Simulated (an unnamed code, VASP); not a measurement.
## KI: VASP beside the unnamed code

One calculation is typed for both programs; each brings its own data sets and cutoff. How far apart do they land? The cell is taken from a series of VASP runs on this material, whose earlier steps may have relaxed, scaled or displaced it; both programs get it as it stands.

Method: plane waves, with VASP 6.6.1 beside it; zone-centre phonons at LDA, in the unnamed code.

### Step 1. Set-up

The structure is cubic, space group Pm-3m (No. 221). Conventional cell: a = 4.291 Å, b = 4.291 Å, c = 4.291 Å, α = 90.00°, β = 90.00°, γ = 90.00°. Nearest to K lie 8 I at 3.72 Å. Nearest to I lie 8 K at 3.72 Å. Farther neighbours and most contacts between anions are not listed.

Coordinates:

```cif
data_structure
_symmetry_space_group_name_H-M 'P 1'
_symmetry_Int_Tables_number 1
_cell_length_a 4.2912
_cell_length_b 4.2912
_cell_length_c 4.2912
_cell_angle_alpha 90.000
_cell_angle_beta 90.000
_cell_angle_gamma 90.000
_cell_volume 79.02
loop_
_atom_site_label
_atom_site_type_symbol
_atom_site_fract_x
_atom_site_fract_y
_atom_site_fract_z
_atom_site_occupancy
K1 K 0.00000 0.00000 0.00000 1
I2 I 0.50000 0.50000 0.50000 1
```

### Step 2. The unnamed code: zone-centre phonons, LDA

The unnamed code runs on its default PAW (the set named soft_2) files.

Second derivatives magnify differences that forces hide, and they need a tight electronic threshold.

input.yaml

```yaml
crystal:
  lattice:
    - [4.291197, 0.0, 0.0]
    - [0.0, 4.291197, 0.0]
    - [0.0, 0.0, 4.291197]
  atoms:
    - { symbol: K, position: [0.0, 0.0, 0.0] }
    - { symbol: I, position: [0.5, 0.5, 0.5] }
hamiltonian:
  xc: lda
  pseudopotentials: { kind: paw }
kpoints:
  mp_grid: { grid: [10, 10, 10] }
scf:
  occupations: { method: fixed }
phonons:
  method: dfpt
  qpoints: [[0, 0, 0]]
  dielectric: true
  rigid_motions: translations
```

On the command line:

```bash
$ dft run input.yaml --threads 4 --pin off --max-ram 9216MiB --backend cpu --events-out ev --progress --plain --runs-dir out
```

Numbers of over 12 decimals in the logs are rounded to 6 here.

What it wrote:

```text
Engine: dft, aarch64-unknown-linux-gnu
Pseudopotentials: kind: paw
Pseudopotential: K, paw, valence charge 9, recommended cutoff 420 eV (normal), K.paw
Pseudopotential: I, paw, valence charge 17, recommended cutoff 420 eV (normal), I.paw
Functional definition: SPW92
  exchange = slater_x
  correlation = pw_c
Crystal: 2 atoms, lattice volume = 79.020 Å³
Basis set: ecut = 420 eV, 1551 PW (Γ), exchange–correlation on 60×60×60 points (8 copies of the dense FFT grid, shifted against one another)
Bands: 17, of which v1, the nominal top of the filled ones, is band 13 counted from 1 (12 counted from 0)
Symmetry: 48 space group operations
k-points: 126 of 1000 (irreducible under 8 space group operations, time reversal used)
Non-local potential: K, projectors of the file, l = 0: 3, l = 1: 2, l = 2: 2
Non-local potential: I, projectors of the file, l = 0: 2, l = 1: 2, l = 2: 2, l = 3: 2
PAW form: soft (Blöchl's): semilocal exchange-correlation on the pseudo side does not see the compensation charge
PAW frozen core: K, regenerated for the run's functional, and the local potential with it (the file was generated under x = pbe(κ = 0.804, μ = 0.219515), c = pbe(β = 0.066725))
PAW frozen core: I, regenerated for the run's functional, and the local potential with it (the file was generated under x = pbe(κ = 0.804, μ = 0.219515), c = pbe(β = 0.066725))
PAW one-centre angular grid: K, 110 points (default); XC on 64 Gauss nodes
PAW one-centre angular grid: I, 590 points (default); XC on 64 Gauss nodes
Initial density: superposition of atomic densities (neutral atoms: chi_scale 0, normalization atom), corrected by the library's trained network
Initial wavefunctions: pseudopotential atomic-orbital guess
Functional: x = slater, c = lda
SCF iter   1: F=—  HF=-8854.980040 eV  |F-HF|=—  |Δ(HF+E_count)|=         —  Δρ=4.61e-3  dr2=8.98e-3  ethr=1.77e-3  ⟨swp⟩=5.5  Hψ=10007  notcnv=0  defer=226
preconditioner: auto → Resta (q_TF=auto, 2.267 Å⁻¹)  ε∞=2.4  [insulator: Δε(μ)=2.958 eV  Ē_g=13.442 eV  n_scr=18 (ndim 8)  ℏωp=15.6 eV  f_vac=0.059  ε∞_Penn≈2.4]
SCF iter   2: F=—  HF=-8854.977487 eV  |F-HF|=—  |Δ(HF+E_count)|=   2.55e-3  Δρ=2.49e-3  dr2=2.78e-3  ethr=3.45e-5  ⟨swp⟩=2.0  Hψ=4261  notcnv=0  defer=240
SCF iter   3: F=—  HF=-8854.977166 eV  |F-HF|=—  |Δ(HF+E_count)|=   3.20e-4  Δρ=3.40e-4  dr2=1.03e-4  ethr=1.07e-5  ⟨swp⟩=3.0  Hψ=3935  notcnv=0  defer=240
SCF iter   4: F=—  HF=-8854.977113 eV  |F-HF|=—  |Δ(HF+E_count)|=   5.34e-5  Δρ=7.55e-5  dr2=6.75e-6  ethr=3.95e-7  ⟨swp⟩=2.0  Hψ=3785  notcnv=0  defer=240
SCF iter   5: F=—  HF=-8854.977116 eV  |F-HF|=—  |Δ(HF+E_count)|=   3.13e-6  Δρ=2.59e-5  dr2=8.57e-7  ethr=2.60e-8  ⟨swp⟩=1.1  Hψ=2199  notcnv=0  defer=216
SCF iter   6: F=—  HF=-8854.977115 eV  |F-HF|=—  |Δ(HF+E_count)|=   1.07e-6  Δρ=4.09e-6  dr2=1.93e-8  ethr=3.29e-9  ⟨swp⟩=2.2  Hψ=2670  notcnv=0  defer=193
SCF iter   7: F=—  HF=-8854.977115 eV  |F-HF|=—  |Δ(HF+E_count)|=   2.76e-9  Δρ=5.29e-7  dr2=3.01e-10  ethr=7.43e-11  ⟨swp⟩=2.0  Hψ=3780  notcnv=0  defer=193
SCF iter   8: F=-8854.977115 eV  HF=-8854.977115 eV  |F-HF|=0.00e0  |Δ(HF+E_count)|=  2.09e-10  Δρ=7.33e-8  dr2=3.56e-12  ethr=1.00e-12  ⟨swp⟩=10.1  Hψ=14730  notcnv=0
SCF 1 converged in 8 iterations: F = -8854.977115 eV  dr2 = 3.56e-12
  greatest PAW one-centre occupation: 1.000 electrons in one spin orbital (limit 2), on the I atom at site 1 (counted from 0), in its partial waves of l = 2
DFPT response loops at Γ: preconditioner auto → none (the input reference at scf.mixing.eps_inf says where Resta's filter doesn't serve); β = 0.50; Broyden in place of MSR1
── the response to a field inside a basis, on 10×10×10 k-points: an SCF that follows is theirs, and a resumed run solves both again ──
Bands: 14, of which v1, the nominal top of the filled ones, is band 13 counted from 1 (12 counted from 0)
k-points: 35 of 1000
Initial density: handed on by an earlier stage of this run
Initial wavefunctions: pseudopotential atomic-orbital guess (no wavefunctions were taken with the density)
Eigensolver: Dense (35 Hₖ)
SCF iter   1: F=—  HF=-8854.976067 eV  |F-HF|=—  |Δ(HF+E_count)|=         —  Δρ=6.54e-5  dr2=6.03e-7  ethr=1.00e-1
preconditioner: auto → Resta (q_TF=auto, 2.267 Å⁻¹)  ε∞=2.6  [insulator: Δε(μ)=3.273 eV  Ē_g=12.240 eV  n_scr=18 (ndim 8)  ℏωp=15.6 eV  f_vac=0.037  ε∞_Penn≈2.6]
SCF iter   2: F=—  HF=-8854.976067 eV  |F-HF|=—  |Δ(HF+E_count)|=   1.45e-7  Δρ=3.22e-5  dr2=1.60e-7  ethr=2.32e-9
SCF iter   3: F=-8854.976067 eV  HF=-8854.976067 eV  |F-HF|=1.06e-9  |Δ(HF+E_count)|=   3.13e-8  Δρ=4.65e-6  dr2=5.77e-9  ethr=6.16e-10
SCF 1 converged in 3 iterations: F = -8854.976067 eV  dr2 = 5.77e-9
DFPT response loops at Γ: mixed as the last ones told, above
SCF converged after 8 iterations
Free energy (F): -8854.977115 eV
Harris-Foulkes:  -8854.977115 eV  (|F-HF|=0.00e0)
Internal energy: -8854.977115 eV  (E = F + TS)
E sigma→0 (E₀):  -8854.977115 eV
Fermi energy:    3.602244 eV
--- Per-component energies (eV) ---
  E_band       = -501.835250
  E_kinetic    = 443.026926
  E_local      = -2653.606970  (includes V_loc(G=0)·N_el)
  E_nonlocal   = -69.999163
  E_hartree    = 1260.998912
  E_xc         = -260.224603
  E_vxc        = -292.143402  (∫ρ·V_xc dr)
  E_paw        = -5403.121236  (= ΣΔE_a)
  E_vpaw       = -451.110561  (= ΣTr[D̂ρ^β])
  E_aug_tail   = 0.000057  (compensation charges beyond the density's cutoff)
  E_ewald      = -2173.089753
  E_core_change = 1.038715  (= ΣΔE_core)
  E_smearing   = -0.000000  (= −TS)
  E_closure    = -0.000000  (closes the sum)
  Σ components = -8854.977115   (vs F -8854.977115, Δ=0.00e0)
--- Band table (eV; the first three rows and the last of 126) ---
  k-point 0: bands = [... 9 lower, -7.6675, 3.2333, 3.2333, 3.2333, 6.5894, 8.1670, 8.1670, 11.8447]
  k-point 1: bands = [... 9 lower, -7.6359, 2.9460, 3.2402, 3.2402, 6.8493, 8.2384, 8.4154, 11.8042]
  k-point 2: bands = [... 9 lower, -7.5549, 2.3512, 3.2581, 3.2581, 7.3800, 8.4502, 9.0880, 11.7300]
  k-point 125: bands = [... 9 lower, -7.1526, 1.9108, 1.9108, 1.9108, 9.0238, 9.0238, 9.0238, 12.2419]
--- Phonons (Γ-DFPT): 2 representative perturbations + reference, on 126 of 1000 k-points (Σ response iterations 6) ---
  k mesh reduced under 8 symmetry operations, with k and −k counted as one. Each operation leaves every solved perturbation unchanged. A smaller set is not considered because the run solves the response to a homogeneous field
  ASR residual: 6.037e-5 → 0.000e0 eV/Å²; symmetrization residual: 6.100e-6 eV/Å²
  ASR residual per site (eV/Å²): 1.20e-5 6.04e-5
  Γ frequencies (cm⁻¹): 0.00 0.00 0.00 54.64 54.64 54.64
  ε∞ (high-frequency dielectric tensor):
        3.348990    -0.000000     0.000000
       -0.000000     3.348990     0.000000
        0.000000     0.000000     3.348990
  ε⁰ (static dielectric tensor: ions relaxed, cell fixed):
       14.394737     0.000000     0.000000
        0.000000    14.394737     0.000000
        0.000000     0.000000    14.394737
  ε⁰ − ε∞ (ionic part):
       11.045747     0.000000     0.000000
        0.000000    11.045747     0.000000
        0.000000     0.000000    11.045747
  softest optical mode at Γ: 54.64 cm⁻¹; the repairs (sum rule, projections) moved no ω² at Γ by more than (0.62 cm⁻¹)²
  Born effective charges Z* (e; rows j = field, columns β = displacement):
    site 0:
         1.25804    0.00000    0.00000
         0.00000    1.25804    0.00000
         0.00000    0.00000    1.25804
    site 1:
        -1.25804   -0.00000    0.00000
        -0.00000   -1.25804    0.00000
         0.00000    0.00000   -1.25804
  Z* charge neutrality: 1.924e-5 e pre-enforcement
  solved inside a basis spanned on kpoints, on 10×10×10 k-points, its susceptibility summed on 14×14×14: ε∞ is read to err by 7.3e-3, Z* by 1.7e-2 e (field_mesh: kpoints solves on kpoints); Z* is corrected for what the basis lacks
  optical modes at Γ without the LO–TO term, one row a degenerate level:
      ω (cm⁻¹)  modes    IR ((D/Å)²/amu)
         54.64      3             3.6648
  optical modes at Γ + LO–TO along q̂ = [1.0000, 0.0000, 0.0000]:
      ω (cm⁻¹)  modes    IR ((D/Å)²/amu)
         54.64      2             2.4432
        113.27      1             1.2216
  optical modes at Γ + LO–TO along q̂ = [0.0000, 1.0000, 0.0000]:
      ω (cm⁻¹)  modes    IR ((D/Å)²/amu)
         54.64      2             2.4432
        113.27      1             1.2216
  optical modes at Γ + LO–TO along q̂ = [0.0000, 0.0000, 1.0000]:
      ω (cm⁻¹)  modes    IR ((D/Å)²/amu)
         54.64      2             2.4432
        113.27      1             1.2216
--- Phonons (arbitrary-q DFPT): 1 explicit q-point ---
  q = [0, 0, 0] (of the zone-centre solve; hermiticity 3.72e-5, symmetrization 9.18e-12): 0.00 0.00 0.00 54.64 54.64 54.64
  sum rule: each row above includes the acoustic sum rule's correction from the zone centre's row sums; it moved no ω² by more than (0.36 cm⁻¹)²
```

Elapsed: 27 s, on 4 threads of Arm Neoverse V1, shared host; peak memory 0.87 GiB; 1.7 min of CPU time.

(Continued in part 2 of 2.)

[Lines on the potential files, build, host, timing and source positions are cut from VASP's logs without a mark.]

[Logs are printed without paths, hosts, clocks, repeated set-up lines and the standing remarks that a program may print on its own settings, such as how far it seeks lower states.]

[Hosts, paths, dates, database ids (printed as entryN), source tags and the programs' standing remarks are cut or masked in the printed files.]
